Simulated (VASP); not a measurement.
Input of a VASP 6.6.1 run:

INCAR

```
SYSTEM = TiGa3
PREC = Accurate
ENCUT = 520
EDIFF = 1E-7
ISMEAR = -1
SIGMA = 0.05
LREAL = .False.
LASPH = .True.
NELM = 80
ALGO = Normal
ISIF = 2
LWAVE = .False.
LCHARG = .False.
GGA = PS
NBANDS = 34
```

Contents of KPOINTS:

```
Automatic mesh
0
Gamma
  14 14 14
  0 0 0
```

File POSCAR:

```
TiGa3
1.0
   -1.9194304905      1.9194304905      4.4244671165
    1.9194304905     -1.9194304905      4.4244671165
    1.9194304905      1.9194304905     -4.4244671165
Ti Ga
1 3
Direct
    0.0000000000      0.0000000000      0.0000000000
    0.5000000000      0.5000000000      0.0000000000
    0.7500000000      0.2500000000      0.5000000000
    0.2500000000      0.7500000000      0.5000000000
```

Potentials or basis: VASP PAW PBE potentials, release 64 (Ti_sv, Ga_d).

Run with:

```sh
$ cat potpaw_PBE.64/Ti_sv/POTCAR potpaw_PBE.64/Ga_d/POTCAR > POTCAR
$ mpirun -np 1 vasp_std > vasp.out
```

Question: Estimate the pressure.

Answer: -6.6 GPa.

Question: Estimate the band gap on the k mesh.

Answer: Zero (an odd number of electrons rules out a gap without spin polarisation).

Stress tensor (GPa, compression positive):
```
-7.04  0.00  0.00
 0.00 -7.04  0.00
 0.00  0.00 -5.60
```

Caveat: the cell stands under tension; the PAW data sets were made with another functional, which shifts forces and pressure a little.

Cost: the PBEsol single point behind this (4 atoms in its input) took 25 min (wall time) on one MPI rank of Intel Xeon 8259CL. The host was shared with other jobs.
